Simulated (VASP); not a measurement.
Input of a VASP 6.6.1 run:

File INCAR:

```
SYSTEM = Ca4Al8Ge7
PREC     = Accurate       ! precision mode
ENCUT    = 520            ! plane-wave cutoff, eV
EDIFF    = 1E-7           ! SCF threshold, eV
ISMEAR   = -1             ! smearing method
SIGMA    = 0.05           ! smearing width, eV
LREAL    = Auto         
LASPH    = .True.         ! aspherical terms in the spheres
NELM     = 100            ! most SCF steps
ALGO     = Fast           ! electronic algorithm
ISIF     = 2              ! what is computed and relaxed
LWAVE    = .False.        ! write WAVECAR
LCHARG   = .False.        ! write CHGCAR
GGA      = PE             ! functional
NBANDS   = 96             ! bands
```

The input KPOINTS:

```
Automatic mesh
0
Gamma
  2 2 2
  0 0 0
```

The input POSCAR:

```
Ca4Al8Ge7
1.0
    8.2960531900      0.0000018400      0.0000000000
   -4.1480240000      7.1845943100      0.0000000000
    0.0000000000      0.0000000000      7.1287930000
Ca Al Ge
4 8 7
Direct
   -0.0100453364      0.0099983403      0.0024454350
    0.0033130458      0.5003226124     -0.0065847052
    0.4992019739     -0.0037120981     -0.0065168115
    0.5113152786      0.4885947498      0.0138249210
    0.1573634965      0.3729387624      0.6191672279
    0.3277697430      0.0965609702      0.3723748186
    0.1251382090      0.8744851134      0.6827722449
    0.3506210817      0.6492262685      0.2895918005
    0.6561525201      0.3440310874      0.6254549683
    0.8483294292      0.1518036220      0.3694807803
    0.6251119245      0.8418260780      0.6187238148
    0.9024160234      0.6719347163      0.3722905126
    0.1868666915      0.3022540400      0.2710124982
    0.3205917233      0.2037345947      0.7332788314
    0.2815834748      0.7153158912      0.6007794026
    0.6810531386      0.3186379979      0.2677604750
    0.8218158759      0.1771733285      0.7358463067
    0.6974257581      0.8135189636      0.2707372763
    0.7955940659      0.6797177858      0.7327882855
```

Potentials or basis: VASP PAW PBE potentials, release 64 (Ca_sv, Al, Ge_d).

The run is started by

```console
$ cat potpaw_PBE.64/Ca_sv/POTCAR potpaw_PBE.64/Al/POTCAR potpaw_PBE.64/Ge_d/POTCAR > POTCAR
$ mpirun -np 1 vasp_std > vasp.out
```

Problem. Estimate the largest force.

Solution. 1.250 eV/Å.

Problem. What does it give for the band gap on the k mesh?

Solution. None (metal or under the smearing width).

Stress tensor (GPa, compression positive):
```
 3.52 -0.76 -1.94
-0.76  2.69  1.10
-1.94  1.10  1.35
```

Caveat: the k mesh is coarse (spacing up to 0.44 Å⁻¹), so the values aren't converged.

The PBE single point behind this (19 atoms in its input) took 40 min (wall time) on one MPI rank of Intel Xeon 6975P-C (Granite Rapids). The host was shared with other jobs, which can slow a run.
